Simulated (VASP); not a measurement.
# Ba2CdCO in VASP: further runs

One slab, Ba2CdCO, is run at these levels: PBE+D3(BJ); tasks: single point.

Everything below comes from runs of VASP 6.6.1. Logs are shortened: lines on timing, memory, paths and dates and some standing lists are left out, and cuts for length are marked.

## Step 1: The cell of the first run

The cell holds a slab with vacuum, 5 atoms: a = 4.156 Å, b = 4.156 Å, c = 22.404 Å, α = 90.00°, β = 90.00°, γ = 90.00°.

## Step 2: Single point, PBE+D3(BJ) (CO held 3.20 Å above the top plane over (0/10, 3/10) of the surface cell)

File INCAR:

```
SYSTEM = Ba2CdCO
  PREC = Accurate
  ENCUT = 520
  EDIFF = 1E-6
  ISMEAR = 0
  SIGMA = 0.1
  LREAL = .FALSE.
  LASPH = .TRUE.
  NELM = 100
  ALGO = Fast
  ISIF = 2
  LWAVE = .FALSE.
  LCHARG = .FALSE.
  LDIPOL = .TRUE.
  IDIPOL = 3
  DIPOL = 0.5 0.5 0.373
  GGA = PE
  IVDW = 12
  NBANDS = 29
```

File KPOINTS:

```
Automatic mesh
0
G
  7 7 1
  0 0 0
```

File POSCAR:

```
Ba2CdCO
1.0
    4.1563465486      0.0000000000      0.0000000000
    0.0000000000      4.1563465486      0.0000000000
    0.0000000000      0.0000000000     22.4036706587
Ba Cd O C
2 1 1 1
Direct
    0.0000000000      0.0000000000      0.1785421711
    0.0000000000      0.0000000000      0.3594799612
    0.5000000000      0.5000000000      0.2690110661
    0.0000000000      0.3000000000      0.5023136981
    0.0000000000      0.3000000000      0.5536445723
```

Potentials or basis: VASP PAW PBE potentials, release 64 (Ba_sv, Cd, O, C).

Launch:

```
$ cat potpaw_PBE.64/Ba_sv/POTCAR potpaw_PBE.64/Cd/POTCAR potpaw_PBE.64/O/POTCAR potpaw_PBE.64/C/POTCAR > POTCAR
$ mpirun -np 1 vasp_std > vasp.out
```

OUTCAR:

```text
SYSTEM = Ba2CdCO
   PREC = Accurate
   ENCUT = 520
   EDIFF = 1E-6
   ISMEAR = 0
   LREAL = .FALSE.
   LASPH = .TRUE.
   NELM = 100
   ISIF = 2
   GGA = PE
   IVDW = 12
 IVDW          = 12

 ion  position               nearest neighbor table
   1  0.000  0.000  0.179-   3 3.57   3 3.57   3 3.57   3 3.57   2 4.05
   2  0.000  0.000  0.359-   3 3.57   3 3.57   3 3.57   3 3.57   1 4.05
   3  0.500  0.500  0.269-   1 3.57   1 3.57   1 3.57   1 3.57   2 3.57   2 3.57   2 3.57   2 3.57

   4  0.000  0.300  0.502-   5 1.15
   5  0.000  0.300  0.554-   4 1.15

  LATTYP: Found a simple tetragonal cell.
 ALAT       =     4.1563465486
 C/A-ratio  =     5.3902316365

  Lattice vectors:

 A1 = (   4.1563465486,   0.0000000000,   0.0000000000)
 A2 = (   0.0000000000,   4.1563465486,   0.0000000000)
 A3 = (   0.0000000000,   0.0000000000,  22.4036706587)

Analysis of symmetry for initial positions (statically):
=====================================================================
 Subroutine PRICEL returns:
 Original cell was already a primitive cell.

 Routine SETGRP: Setting up the symmetry group for a
 simple tetragonal supercell.

 Subroutine GETGRP returns: Found  2 space group operations
 (whereof  2 operations were pure point group operations)
 out of a pool of 16 trial point group operations.

The static configuration has the point symmetry C_1h.

Analysis of symmetry for dynamics (positions and initial velocities):
=====================================================================
 Subroutine PRICEL returns:
 Original cell was already a primitive cell.

 Routine SETGRP: Setting up the symmetry group for a
 simple tetragonal supercell.

 Subroutine GETGRP returns: Found  2 space group operations
 (whereof  2 operations were pure point group operations)
 out of a pool of 16 trial point group operations.

The dynamic configuration has the point symmetry C_1h.

 Subroutine INISYM returns: Found  2 space group operations
 (whereof  2 operations are pure point group operations),
 and found     1 'primitive' translations

----------------------------------------------------------------------------------------

                                     Primitive cell

  volume of cell :     387.0283

  direct lattice vectors                    reciprocal lattice vectors
     4.156346549  0.000000000  0.000000000     0.240595915  0.000000000  0.000000000
     0.000000000  4.156346549  0.000000000     0.000000000  0.240595915  0.000000000
     0.000000000  0.000000000 22.403670659     0.000000000  0.000000000  0.044635543

  length of vectors
     4.156346549  4.156346549 22.403670659     0.240595915  0.240595915  0.044635543

  position of ions in fractional coordinates (direct lattice)
     0.000000000  0.000000000  0.178542171
     0.000000000  0.000000000  0.359479961
     0.500000000  0.500000000  0.269011066
     0.000000000  0.300000000  0.502313698
     0.000000000  0.300000000  0.553644572

  ion indices of the primitive-cell ions
   primitive index   ion index
                 1           1
                 2           2
                 3           3
                 4           4
                 5           5

----------------------------------------------------------------------------------------

 KPOINTS: Automatic mesh

Automatic generation of k-mesh.
 Grid dimensions read from file:
 generate k-points for:    7    7    1

 Generating k-lattice:

  Cartesian coordinates                     Fractional coordinates (reciprocal lattice)
     0.034370845  0.000000000  0.000000000     0.142857143  0.000000000  0.000000000
     0.000000000  0.034370845  0.000000000     0.000000000  0.142857143  0.000000000
     0.000000000  0.000000000  0.044635543     0.000000000  0.000000000  1.000000000

  Length of vectors
     0.034370845  0.034370845  0.044635543

  Shift w.r.t. Gamma in fractional coordinates (k-lattice)
     0.000000000  0.000000000  0.000000000

 Subroutine IBZKPT returns following result:
 ===========================================

 Found     16 irreducible k-points:

 Following reciprocal coordinates:
            Coordinates               Weight
  0.000000  0.000000  0.000000      1.000000
  0.142857  0.000000  0.000000      2.000000
  0.000000  0.142857  0.000000      2.000000
  0.285714  0.000000  0.000000      2.000000
  0.000000  0.285714  0.000000      2.000000
  0.428571  0.000000  0.000000      2.000000
[... 8 lines left out ...]
 -0.285714  0.428571  0.000000      4.000000
  0.428571  0.428571  0.000000      4.000000
   k-points           NKPTS =     16   k-points in BZ     NKDIM =     16   number of bands    NBANDS=     29
   number of dos      NEDOS =    301   number of ions     NIONS =      5
   total plane-waves  NPLWV = 172032
   dimension x,y,z NGX =    32 NGY =   32 NGZ =  168
   dimension x,y,z NGXF=    64 NGYF=   64 NGZF=  336
   ions per type =               2   1   1   1
   NGX,Y,Z   is equivalent  to a cutoff of  12.80, 12.80, 12.47 a.u.
   NGXF,Y,Z  is equivalent  to a cutoff of  25.60, 25.60, 24.93 a.u.
 SYSTEM =  Ba2CdCO
   PREC   = accura    normal or accurate (medium, high low for compatibility)
   ISTART =      0    job   : 0-new  1-cont  2-samecut
   ICHARG =      2    charge: 1-file 2-atom 10-const
   ISPIN  =      1    spin polarized calculation?
   LNONCOLLINEAR =      F non collinear calculations
   LSORBIT =      F    spin-orbit coupling
   LASPH  =      T    aspherical Exc in radial PAW
   ENCUT  =  520.0 eV  38.22 Ry    6.18 a.u.   7.73  7.73 41.66*2*pi/ulx,y,z
   NELM   =    100;   NELMIN=  2; NELMDL= -5     # of ELM steps
   EDIFF  = 0.1E-05   stopping-criterion for ELM
   LREAL  =      F    real-space projection
   EDIFFG = 0.1E-04   stopping-criterion for IOM
   NSW    =      0    number of steps for IOM
   IBRION =     -1    ionic relax: 0-MD 1-quasi-New 2-CG
   NFREE  =      0    steps in history (QN), initial steepest desc. (CG)
   ISIF   =      2    stress and relaxation
   ISYM   =      2    0-nonsym 1-usesym 2-fastsym
   POTIM  = 0.5000    time-step for ionic-motion
   TEBEG  =    0.0;   TEEND  =   0.0 temperature during run
   PSTRESS=    0.0 pullay stress
   NELECT =      42.0000    total number of electrons
   NUPDOWN=      -1.0000    fix difference up-down
   EMIN   =  10.00;   EMAX   =-10.00  energy-range for DOS
   EFERMI =   0.00;   METHOD = LEGACY
   ISMEAR =     0;   SIGMA  =   0.10  broadening in eV -4-tet -1-fermi 0-gaus
   EFERMI_NEDOS =   21; number of points for ismear=-14 and -15
   IALGO  =     68    algorithm
   IMIX   =      4    mixing-type and parameters
     AMIX     =   0.40;   BMIX     =  1.00
     AMIX_MAG =   1.60;   BMIX_MAG =  1.00
  volume/ion in A,a.u.               =      77.41       522.36
  Fermi-wavevector in a.u.,A,eV,Ry     =   0.780867  1.475625  8.296196  0.609753
  Thomas-Fermi vector in A             =   1.884267
   LORBIT       =      0    0 simple, 1 ext, 2 COOP (PROOUT), +10 PAW based schemes
   GGA     = PE    functional components
   LHFCALC =     F    Hartree Fock is set to
   AEXX    =    0.0000 exact exchange contribution
   IVDW    =    12    specifies the selected vdW correction
   LEPSILON=     F    determine dielectric tensor
   LRPA    =     F    only Hartree local field effects (RPA)
 non-spin polarized calculation
 RMM-DIIS sequential band-by-band and
 Gauss-broadening in eV      SIGMA  =   0.10
  energy-cutoff  :      520.00
  volume of cell :      387.03
 maximum number of plane-waves:     10455
   NGX = 15   NGY = 15   NGZ = 83

 dipolmoment           0.000000      0.000000     -0.007260 electrons x Angstroem

 number of electron      42.0000003 magnetization

 dipolmoment           0.000000      0.000000      0.070002 electrons x Angstroem

 Free energy of the ion-electron system (eV)
  ---------------------------------------------------
  ext. energy  EPLUGINS =         0.00000000
  ---------------------------------------------------
  free energy    TOTEN  =       -19.51623340 eV

  energy without entropy =      -19.49476303  energy(sigma->0) =      -19.50549821

 E-fermi :  -0.6756     XC(G=0):  -4.2480

 val. band max:       -0.6873125568   @ k =   0.1429   0.1429   0.0000
 cond. band min:      -0.6397975455   @ k =   0.4286   0.0000   0.0000
 fundamental gap:      0.0475150113
 Fermi energy:        -0.6756416736

 k-point     1 :       0.0000    0.0000    0.0000
  band No.  band energies     occupation
      1     -29.6171      2.00000
      2     -29.5941      2.00000
      3     -27.1621      2.00000
      4     -15.0698      2.00000
      5     -14.7562      2.00000
      6     -14.5817      2.00000
[... 21 lines left out ...]
     28       1.2947      0.00000
     29       1.3001      0.00000

 k-point     2 :       0.1429    0.0000    0.0000
  band No.  band energies     occupation
      1     -29.6107      2.00000
      2     -29.5880      2.00000
      3     -27.1611      2.00000
      4     -15.0550      2.00000
      5     -14.7478      2.00000
      6     -14.6743      2.00000
[... 21 lines left out ...]
     28       1.2623      0.00000
     29       1.3993      0.00000

 k-point     3 :       0.0000    0.1429    0.0000
  band No.  band energies     occupation
      1     -29.6107      2.00000
      2     -29.5880      2.00000
      3     -27.1611      2.00000
      4     -15.0547      2.00000
      5     -14.7476      2.00000
      6     -14.6816      2.00000
[... 21 lines left out ...]
     28       1.1942      0.00000
     29       1.3806      0.00000

 k-point     4 :       0.2857    0.0000    0.0000
  band No.  band energies     occupation
      1     -29.5965      2.00000
      2     -29.5742      2.00000
      3     -27.1585      2.00000
      4     -15.0218      2.00000
      5     -14.8876      2.00000
      6     -14.8404      2.00000
[... 341 lines left out ...]
     28       1.3732      0.00000
     29       1.6609      0.00000

 k-point    15 :      -0.2857    0.4286    0.0000
  band No.  band energies     occupation
      1     -29.5652      2.00000
      2     -29.5435      2.00000
      3     -27.1527      2.00000
      4     -15.0084      2.00000
      5     -14.9629      2.00000
      6     -14.9587      2.00000
[... 21 lines left out ...]
     28       1.3139      0.00000
     29       2.0472      0.00000

 k-point    16 :       0.4286    0.4286    0.0000
  band No.  band energies     occupation
      1     -29.5542      2.00000
      2     -29.5325      2.00000
      3     -27.1507      2.00000
      4     -14.9799      2.00000
      5     -14.9707      2.00000
      6     -14.9435      2.00000
[... 21 lines left out ...]
     28       1.6487      0.00000
     29       2.0084      0.00000

------------------------ aborting loop because EDIFF is reached ----------------------------------------

 vacuum level on the upper side and lower side of the slab       (xc-potential included)         0.272        -0.762

 Edisp (eV)   -0.67511

 E8    (eV) :    -0.3532

  FORCE on cell =-STRESS in cart. coord.  units (eV):
  Direction    XX          YY          ZZ          XY          YZ          ZX
  --------------------------------------------------------------------------------------
  -------------------------------------------------------------------------------------
  Total      -0.15974    -0.20341     0.18212     0.00000    -0.08784     0.00000
  in kB      -0.66129    -0.84204     0.75391     0.00000    -0.36362     0.00000
  external pressure =       -0.25 kB  Pullay stress =        0.00 kB

 VOLUME and BASIS-vectors are now :
 -----------------------------------------------------------------------------
  energy-cutoff  :      520.00
  volume of cell :      387.03
      direct lattice vectors                 reciprocal lattice vectors
     4.156346549  0.000000000  0.000000000     0.240595915  0.000000000  0.000000000
     0.000000000  4.156346549  0.000000000     0.000000000  0.240595915  0.000000000
     0.000000000  0.000000000 22.403670659     0.000000000  0.000000000  0.044635543

 POSITION                                       TOTAL-FORCE (eV/Angst)
 -----------------------------------------------------------------------------------
      0.00000      0.00000      4.00000         0.000000     -0.001355      0.000635
      0.00000      0.00000      8.05367         0.000000      0.052443      0.022565
      2.07817      2.07817      6.02684         0.000000     -0.008630      0.034356
      0.00000      1.24690     11.25367         0.000000     -0.063613     -0.489080
      0.00000      1.24690     12.40367         0.000000      0.021155      0.431524
 -----------------------------------------------------------------------------------
    total drift:                                0.000000     -0.000034     -0.001508

  FREE ENERGIE OF THE ION-ELECTRON SYSTEM (eV)
  ---------------------------------------------------
  free  energy   TOTEN  =       -20.1913419826 eV

  energy  without entropy=      -20.1698716198  energy(sigma->0) =      -20.18060680

 vacuum level on the upper side and lower side of the slab         2.578         1.591
```

Run time: 4.7 min. Hardware: 1 thread of Intel Xeon Platinum 8488C (Sapphire Rapids), shared host; peak memory 0.56 GiB.

Results:

* Free energy: -20.1913 eV
* Largest force: 0.493 eV/Å
* Band gap on the k mesh: none (metal or under the smearing width)
* Dispersion energy per atom: -0.135 eV

Forces on the atoms (eV/Å):
```
Ba   0.000 -0.001  0.001
Ba   0.000  0.052  0.023
Cd   0.000 -0.009  0.034
O    0.000 -0.064 -0.489
C    0.000  0.021  0.432
```

Caveat: the standard files for N, O and F lose accuracy on very short bonds.

## Step 3: Single point, PBE+D3(BJ) (CO held 3.20 Å above the top plane over (0/10, 0/10) of the surface cell)

File INCAR:

```
PREC = Accurate
ENCUT = 520
EDIFF = 1E-6
ISMEAR = 0
SIGMA = 0.1
LREAL = F
LASPH = T
NELM = 100
ALGO = Normal
ISIF = 2
LWAVE = F
LCHARG = F
LDIPOL = T
IDIPOL = 3
DIPOL = 0.5 0.5 0.373
GGA = PE
IVDW = 12
NBANDS = 29
```

File KPOINTS:

```
regular mesh
0
Gamma
  7 7 1
```

Changes to POSCAR since step 2:

```diff
@@ -11,3 +11,3 @@
     0.5000000000      0.5000000000      0.2690110661
-    0.0000000000      0.3000000000      0.5023136981
-    0.0000000000      0.3000000000      0.5536445723
+    0.0000000000      0.0000000000      0.5023136981
+    0.0000000000      0.0000000000      0.5536445723
```

Potentials or basis: VASP PAW PBE potentials, release 64 (Ba_sv, Cd, O, C).

Launch:

```
$ cat potpaw_PBE.64/Ba_sv/POTCAR potpaw_PBE.64/Cd/POTCAR potpaw_PBE.64/O/POTCAR potpaw_PBE.64/C/POTCAR > POTCAR
$ mpirun -np 1 vasp_std > vasp.out
```

It took 2.7 min on 1 thread of Intel Xeon Platinum 8488C (Sapphire Rapids), shared host; peak memory 0.47 GiB.

The run converged. Its results:

* Free energy: -20.2285 eV
* Largest force: 0.564 eV/Å
* Band gap on the k mesh: none (metal or under the smearing width)
* Dispersion energy per atom: -0.134 eV

Forces in eV/Å, atoms in the order of the input:
```
Ba   0.000  0.000 -0.009
Ba   0.000  0.000  0.046
Cd   0.000  0.000  0.035
O    0.000  0.000 -0.564
C    0.000  0.000  0.492
```

Levels at points of the mesh, in eV from the Fermi level:
```
           k point  band 19  band 20  band 21  band 22  band 23  band 24
(0.00, 0.00, 0.00)    -4.47    -1.86    -0.03     0.42     0.56     0.63
```

Caveat: the standard files for N, O and F lose accuracy on very short bonds. The run has no spin-orbit coupling, so splittings on Ba are missing.
